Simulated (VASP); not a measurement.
# CsAuBr3: what each functional gives, and what it costs, part 4 of 5

How does the gap of CsAuBr3 depend on the functional? The start is a cell from a database of measured crystal structures.

VASP 6.6.1, plane waves and PAW; the level of theory is named at each step.

Still holding for the runs below: Spin-orbit coupling is off here; with elements this heavy it splits and shifts levels by tenths of an eV or more.

So far, least gap on mesh and path (eV): step 2 (bands, level LDA, k 3×3×3) 0.857; step 3 (bands, level r2SCAN, k 3×3×3) 0.931; step 5 (bands, level TPSS, k 3×3×3) 0.862; step 6 (bands, level SCAN, k 3×3×3) 1.00.

**7. Starting orbitals for the hybrid**

This step: LDA; plane waves and PAW (Cs_sv, Au, Br) (VASP 6.6.1).

A hybrid converges badly from random orbitals, so a cheap semilocal run writes a WAVECAR on the same mesh first.

INCAR reads:

```
SYSTEM = CsAuBr3
PREC = Accurate
ENCUT = 400
EDIFF = 1E-05
NELM = 100
ISMEAR = 0
SIGMA = 0.02
LREAL = .FALSE.
ALGO = Normal
GGA = CA
NBANDS = 51
LASPH = .TRUE.
LORBIT = 11
LWAVE = .TRUE.
LCHARG = .FALSE.
KPAR = 2
NCORE = 4
```

POSCAR reads:

```
CsAuBr3
1.0
   -3.8796000000      3.8796000000      5.6539500000
    3.8796000000     -3.8796000000      5.6539500000
    3.8796000000      3.8796000000     -5.6539500000
Cs Au Br
2 2 6
Direct
    0.7500000000      0.2500000000      0.5000000000
    0.2500000000      0.7500000000      0.5000000000
    0.0000000000      0.0000000000      0.0000000000
    0.5000000000      0.5000000000      0.0000000000
    0.2220000000      0.2220000000      0.4440000000
    0.2220000000      0.7780000000      0.0000000000
    0.7780000000      0.7780000000      0.5560000000
    0.7780000000      0.2220000000      0.0000000000
    0.7122000000      0.7122000000      0.0000000000
    0.2878000000      0.2878000000      0.0000000000
```

KPOINTS reads:

```
Automatic mesh
0
Gamma
3 3 3
0 0 0
```

Potentials, in the order of the species: Cs_sv, Au and Br (PBE family, release 64).

On the command line:

```sh
mpirun -np 8 vasp_std
```

Log:

```text
[banner, memory and clock lines left out]
running    8 mpi-ranks, on    1 nodes
 distrk:  each k-point on    4 cores,    2 groups
 distr:  one band on    4 cores,    1 groups

 POSCAR found type information on POSCAR CsAuBr
 POSCAR found :  3 types and      10 ions
 [... a notice as in an earlier step ...]

 LDA part: xc-table for (Slater(with rela. corr.)+CA(PZ))
 , standard interpolation
 POSCAR, INCAR and KPOINTS ok, starting setup
 FFT: planning ... GRIDC
 FFT: planning ... GRID_SOFT
 FFT: planning ... GRID
 WAVECAR not read
 entering main loop
       N       E                     dE             d eps       ncg     rms          rms(c)
DAV:   1     0.510912172857E+03    0.51091E+03   -0.30210E+04   612   0.111E+03
DAV:   2     0.788294094659E+01   -0.50303E+03   -0.48555E+03   791   0.231E+02
DAV:   3    -0.347784751008E+02   -0.42661E+02   -0.42426E+02   680   0.743E+01
DAV:   4    -0.355422611838E+02   -0.76379E+00   -0.76022E+00   760   0.109E+01
DAV:   5    -0.355580102443E+02   -0.15749E-01   -0.15733E-01   722   0.145E+00    0.177E+01
DAV:   6    -0.327557764801E+02    0.28022E+01   -0.12875E+01   658   0.211E+01    0.135E+01
DAV:   7    -0.327202456216E+02    0.35531E-01   -0.19802E+00   666   0.656E+00    0.646E+00
DAV:   8    -0.326760011706E+02    0.44244E-01   -0.16856E-01   728   0.231E+00    0.224E+00
DAV:   9    -0.326692555766E+02    0.67456E-02   -0.24133E-02   720   0.101E+00    0.410E-01
DAV:  10    -0.326689491709E+02    0.30641E-03   -0.36042E-03   720   0.305E-01    0.174E-01
DAV:  11    -0.326689473273E+02    0.18436E-05   -0.84250E-04   696   0.156E-01    0.803E-02
DAV:  12    -0.326689213302E+02    0.25997E-04   -0.11374E-04   704   0.837E-02    0.204E-02
DAV:  13    -0.326689226369E+02   -0.13067E-05   -0.17519E-05   544   0.157E-02
   1 F= -.32668923E+02 E0= -.32668923E+02  d E =-.101958E-26
 writing wavefunctions
```

Elapsed: 12 s, on 8 MPI ranks of Intel Xeon 6975P-C (Granite Rapids), shared host; peak memory 1.7 GiB.

Parts of OUTCAR (step 7):

```text
   k-points           NKPTS =      6   k-points in BZ     NKDIM =      6   number of bands    NBANDS=     51

   NELECT =      82.0000    total number of electrons

 E-fermi :   0.5445

 k-point     1 :       0.0000    0.0000    0.0000
  band No.  band energies     occupation
    ...
     37      -0.4937      2.00000
     38      -0.1903      2.00000
     39      -0.0015      2.00000
     40       0.1323      2.00000
     41       0.1323      2.00000
     42       2.2896      0.00000
     43       3.4169      0.00000
     44       4.7611      0.00000
     45       5.3166      0.00000
     46       5.3284      0.00000
    ...

  Total       -1.9557270     -1.9557270     -2.2531956      0.0000000     -0.0000000     -0.0000000
  in kB       -9.2051941     -9.2051941    -10.6053164      0.0000000     -0.0000000     -0.0000000
  external PRESSURE =      -9.6719016 kB  Pullay stress =       0.0000000 kB

 POSITION                                       TOTAL-FORCE (eV/Angst)
 -----------------------------------------------------------------------------------
      0.00000      3.87960      2.82698         0.000000      0.000000     -0.000000
      3.87960      0.00000      2.82698         0.000000      0.000000     -0.000000
      0.00000      0.00000      0.00000         0.000000      0.000000     -0.000000
      0.00000      0.00000      5.65395         0.000000      0.000000     -0.000000
      1.72254      1.72254      0.00000         0.314797      0.314797     -0.000000
      2.15706     -2.15706      5.65395        -0.314797      0.314797     -0.000000
      2.15706      2.15706      5.65395        -0.314797     -0.314797      0.000000
     -2.15706      2.15706      5.65395         0.314797     -0.314797     -0.000000
      0.00000      0.00000      8.05349         0.000000     -0.000000      0.129653
      0.00000      0.00000      3.25441         0.000000      0.000000     -0.129653
 -----------------------------------------------------------------------------------
    total drift:                                0.000000      0.000000      0.000000

  FREE ENERGIE OF THE ION-ELECTRON SYSTEM (eV)
  ---------------------------------------------------
  free  energy   TOTEN  =       -32.6689226369 eV

  energy  without entropy=      -32.6689226369  energy(sigma->0) =      -32.66892264

[... 7 parts as in an earlier step ...]

[... 9 further parts left out ...]
```

The gap is read on the k-mesh alone, so it is an upper bound where the band edges lie off the mesh.

This step gave:

| Property | Result |
| --- | --- |
| SCF cycles | 13 |
| bands | 51 |
| free energy (TOTEN) | -32.67 eV |
| Fermi energy | 0.5445 eV |
| pressure | -0.9672 GPa |
| valence top at k | 0.3333, 0, 0 |
| conduction bottom at k | 0.3333, 0, 0 |
| least direct gap at k | 0.3333, 0, 0 |
| gap on the k-mesh | 1.233 eV |
| least direct gap on the k-mesh | 1.233 eV |

Force by atom:

| atom | x (eV/Å) | y (eV/Å) | z (eV/Å) | size |
| --- | --- | --- | --- | --- |
| Cs1 | 0.000 | 0.000 | 0.000 | 0.000 |
| Cs2 | 0.000 | 0.000 | 0.000 | 0.000 |
| Au3 | 0.000 | 0.000 | 0.000 | 0.000 |
| Au4 | 0.000 | 0.000 | 0.000 | 0.000 |
| Br5 | 0.315 | 0.315 | 0.000 | 0.445 |
| Br6 | -0.315 | 0.315 | 0.000 | 0.445 |
| Br7 | -0.315 | -0.315 | 0.000 | 0.445 |
| Br8 | 0.315 | -0.315 | 0.000 | 0.445 |
| Br9 | 0.000 | 0.000 | 0.130 | 0.130 |
| Br10 | 0.000 | 0.000 | -0.130 | 0.130 |

**8. Bands with HSE06, k 3×3×3**

This step: HSE06; plane waves and PAW (Cs_sv, Au, Br) (VASP 6.6.1).

HSE06 mixes in a quarter of exact exchange at short range, at far higher cost; in semiconductors this cures much of the gap error, while metals seldom gain.

INCAR reads:

```
SYSTEM = CsAuBr3
PREC = Accurate
ENCUT = 400
EDIFF = 1E-06
NELM = 100
ISMEAR = 0
SIGMA = 0.02
LREAL = .FALSE.
ALGO = Normal
LHFCALC = .TRUE.
AEXX = 0.25
GGA = PE
HFSCREEN = 0.2
LASPH = .TRUE.
NBANDS = 51
PRECFOCK = Fast
LORBIT = 11
LWAVE = .FALSE.
LCHARG = .FALSE.
KPAR = 2
```

POSCAR is that of step 7.

KPOINTS is that of step 7.

KPOINTS_OPT reads:

```
Line mode
6
Line-mode
Reciprocal
  0.00000000   0.00000000   0.00000000 GAMMA
  0.00000000   0.00000000   0.50000000 X

  0.00000000   0.00000000   0.50000000 X
 -0.23541817   0.23541817   0.50000000 Y

 -0.23541817   0.23541817   0.50000000 Y
 -0.36770908   0.36770908   0.36770908 S

 -0.36770908   0.36770908   0.36770908 S
  0.00000000   0.00000000   0.00000000 GAMMA

  0.00000000   0.00000000   0.00000000 GAMMA
  0.50000000   0.50000000  -0.50000000 Z

  0.50000000   0.50000000  -0.50000000 Z
  0.36770908   0.63229092  -0.36770908 S1

  0.36770908   0.63229092  -0.36770908 S1
  0.00000000   0.50000000   0.00000000 N

  0.00000000   0.50000000   0.00000000 N
  0.25000000   0.25000000   0.25000000 P

  0.25000000   0.25000000   0.25000000 P
  0.50000000   0.50000000  -0.23541817 Y1

  0.50000000   0.50000000  -0.23541817 Y1
  0.50000000   0.50000000  -0.50000000 Z

  0.00000000   0.00000000   0.50000000 X
  0.25000000   0.25000000   0.25000000 P
```

The run starts from files that an earlier step left in the folder.

On the command line:

```sh
mpirun -np 8 vasp_std
```

Log:

```text
[banner, memory and clock lines left out]
running    8 mpi-ranks, on    1 nodes
[...]
|                                                                             |
|           W    W    AA    RRRRR   N    N  II  N    N   GGGG   !!!           |
|           W    W   A  A   R    R  NN   N  II  NN   N  G    G  !!!           |
|           W    W  A    A  R    R  N N  N  II  N N  N  G       !!!           |
|           W WW W  AAAAAA  RRRRR   N  N N  II  N  N N  G  GGG   !            |
|           WW  WW  A    A  R   R   N   NN  II  N   NN  G    G                |
|           W    W  A    A  R    R  N    N  II  N    N   GGGG   !!!           |
|                                                                             |
|     For optimal performance we recommend to set                             |
|       NCORE = 2 up to number-of-cores-per-socket                            |
|     NCORE specifies how many cores store one orbital (NPAR=cpu/NCORE).      |
|     This setting can greatly improve the performance of VASP for DFT.       |
[...]
1 F= -.32158166E+02 E0= -.32158166E+02  d E =-.148782E-32
 Start KPOINTS_OPT (optional k-point list driver)
k-point batch [1-6\66]
       N       E                     dE             ncg
DAV:   1     0.670557452791E+03   -0.36987E+04      624
DAV:   2    -0.258970872975E+04   -0.32603E+04      748
DAV:   3    -0.301602416414E+04   -0.42632E+03      668
DAV:   4    -0.302798408494E+04   -0.11960E+02      728
DAV:   5    -0.302820735288E+04   -0.22327E+00      728
DAV:   6    -0.302821196535E+04   -0.46125E-02      704
DAV:   7    -0.302821212492E+04   -0.15957E-03      716
DAV:   8    -0.302821213108E+04   -0.61645E-05      560
DAV:   9    -0.302821213129E+04   -0.20547E-06      444
[...]
k-point batch [61-66\66]
       N       E                     dE             ncg
DAV:   1     0.625401304698E+03   -0.77445E+04      624
DAV:   2    -0.263310298026E+04   -0.32585E+04      752
DAV:   3    -0.303231034552E+04   -0.39921E+03      704
DAV:   4    -0.304243991166E+04   -0.10130E+02      752
DAV:   5    -0.304260258329E+04   -0.16267E+00      736
DAV:   6    -0.304260580153E+04   -0.32182E-02      720
DAV:   7    -0.304260588449E+04   -0.82952E-04      704
DAV:   8    -0.304260588724E+04   -0.27532E-05      524
DAV:   9    -0.304260588738E+04   -0.13860E-06      460
```

The job ended after 76 min (8 MPI ranks; peak memory 4.3 GiB).

OUTCAR, selected parts (step 8):

```text
 POSITION                                       TOTAL-FORCE (eV/Angst)
 -----------------------------------------------------------------------------------
      0.00000      3.87960      2.82698        -0.000000     -0.000000     -0.000000
      3.87960      0.00000      2.82698        -0.000000     -0.000000     -0.000000
      0.00000      0.00000      0.00000        -0.000000     -0.000000      0.000000
      0.00000      0.00000      5.65395        -0.000000     -0.000000      0.000000
      1.72254      1.72254      0.00000         0.180539      0.180539     -0.000000
      2.15706     -2.15706      5.65395        -0.180539      0.180539     -0.000000
      2.15706      2.15706      5.65395        -0.180539     -0.180539      0.000000
     -2.15706      2.15706      5.65395         0.180539     -0.180539     -0.000000
      0.00000      0.00000      8.05349        -0.000000     -0.000000      0.240765
      0.00000      0.00000      3.25441        -0.000000     -0.000000     -0.240765
 -----------------------------------------------------------------------------------
    total drift:                                0.000001     -0.000001      0.000000

  FREE ENERGIE OF THE ION-ELECTRON SYSTEM (eV)
  ---------------------------------------------------
  free  energy   TOTEN  =       -32.1581658346 eV

  energy  without entropy=      -32.1581658346  energy(sigma->0) =      -32.15816583

[... 1 part as in an earlier step ...]

[... 2 further parts left out ...]
[key lines of the parts left out:]
E-fermi :   0.3254
```

The k-mesh is coarse for exact exchange; levels may shift by about 0.1 eV on a finer one.

The electronic bands at the labelled points (eV, zero at the valence-band top; v1 is the highest filled band, c1 the lowest empty one):

| point | v4 | v3 | v2 | v1 | c1 | c2 | c3 | c4 |
| --- | --- | --- | --- | --- | --- | --- | --- | --- |
| Γ | -1.02 | -0.79 | -0.79 | -0.64 | 2.29 | 3.91 | 5.37 | 5.86 |
| 0.40 of the way | -1.16 | -0.90 | -0.81 | -0.26 | 1.89 | 4.12 | 5.73 | 6.07 |
| X | -1.48 | -1.24 | -1.05 | -0.83 | 2.39 | 5.59 | 6.65 | 6.96 |
| 0.40 of the way | -1.24 | -1.22 | -1.04 | -0.85 | 2.24 | 5.63 | 6.50 | 6.73 |
| Y | -1.21 | -1.01 | -0.92 | -0.52 | 1.79 | 5.83 | 5.85 | 7.05 |
| 0.60 of the way | -1.16 | -0.99 | -0.93 | -0.55 | 1.78 | 5.63 | 5.80 | 6.86 |
| S | -1.15 | -0.99 | -0.93 | -0.62 | 1.80 | 5.57 | 5.75 | 6.78 |
| 0.60 of the way | -1.17 | -0.89 | -0.83 | -0.10 | 1.70 | 4.08 | 5.71 | 6.03 |
| Γ | -1.02 | -0.79 | -0.79 | -0.64 | 2.29 | 3.91 | 5.37 | 5.86 |
| 0.60 of the way | -1.13 | -1.03 | -0.95 | -0.95 | 2.29 | 4.41 | 5.95 | 6.51 |
| Z | -1.46 | -1.03 | -0.95 | -0.95 | 2.29 | 5.52 | 6.46 | 6.96 |
| 0.40 of the way | -1.18 | -1.06 | -0.96 | -0.95 | 2.19 | 5.54 | 6.52 | 6.54 |
| S1 | -1.15 | -0.99 | -0.93 | -0.62 | 1.80 | 5.57 | 5.75 | 6.78 |
| 0.40 of the way | -1.22 | -1.03 | -0.92 | -0.32 | 1.55 | 5.19 | 5.32 | 6.76 |
| N | -1.13 | -1.11 | -0.90 | -0.11 | 1.37 | 4.76 | 4.93 | 6.50 |
| 0.40 of the way | -1.25 | -1.10 | -0.96 | -0.67 | 1.78 | 4.93 | 5.31 | 6.71 |
| P | -1.43 | -1.25 | -1.03 | -1.03 | 2.24 | 5.36 | 6.30 | 7.20 |
| 0.60 of the way | -1.24 | -1.05 | -0.98 | -0.89 | 2.06 | 5.55 | 5.95 | 6.87 |
| Y1 | -1.21 | -1.01 | -0.92 | -0.52 | 1.79 | 5.83 | 5.85 | 7.05 |
| 0.40 of the way | -1.12 | -0.97 | -0.95 | -0.71 | 1.93 | 5.62 | 6.17 | 6.74 |
| Z | -1.46 | -1.03 | -0.95 | -0.95 | 2.29 | 5.52 | 6.46 | 6.96 |
| jump to X | -1.48 | -1.24 | -1.05 | -0.83 | 2.39 | 5.59 | 6.65 | 6.96 |
| 0.60 of the way | -1.42 | -1.25 | -1.08 | -0.93 | 2.29 | 5.44 | 6.39 | 6.87 |
| P | -1.43 | -1.25 | -1.03 | -1.03 | 2.24 | 5.36 | 6.30 | 7.20 |

Of the projections kept (Cs, Au, Br), the largest for each band there; the rest of the weight can lie on other orbitals:

| point | v4 | v3 | v2 | v1 | c1 | c2 | c3 | c4 |
| --- | --- | --- | --- | --- | --- | --- | --- | --- |
| Γ | Br 1.00 | Br 0.78 | Br 0.78 | Au 0.76 | Br 0.55 | Au 0.52 | Br 0.52 | Cs 0.73 |
| X | Br 0.74 | Br 0.79 | Br 0.59 | Br 0.80 | Br 0.54 | Au 0.53 | Br 0.48 | Au 0.54 |
| Y | Br 0.93 | Br 0.60 | Br 0.70 | Au 0.54 | Br 0.54 | Au 0.55 | Au 0.56 | Cs 0.39 |
| S | Br 1.00 | Br 0.62 | Br 0.64 | Au 0.58 | Br 0.55 | Au 0.58 | Au 0.55 | Br 0.46 |
| Γ | Br 1.00 | Br 0.78 | Br 0.78 | Au 0.76 | Br 0.55 | Au 0.52 | Br 0.52 | Cs 0.73 |
| Z | Au 0.84 | Br 1.00 | Br 0.62 | Br 0.62 | Br 0.55 | Au 0.55 | Br 0.45 | Cs 0.60 |

The gap is 1.37 eV, indirect. The direct gap lies only 0.022 eV higher. Against LDA that is +0.52 eV; this run took 31 times the core time, on fewer points of the path.

(Continued in part 5 of 5.)

[Lines on the potential files, build, host, timing and source positions are cut from VASP's logs without a mark.]

[Logs are printed without paths, hosts, clocks, repeated set-up lines and the standing remarks that a program may print on its own settings, such as how far it seeks lower states.]

[Hosts, paths, dates, database ids (printed as entryN), source tags and the programs' standing remarks are cut or masked in the printed files.]

[A measured line is paired with the nearest computed mode of its activity, which favours agreement.]

[In band tables of VASP the shares of atoms and orbitals are scaled to a sum of 1 inside the atoms' spheres.]
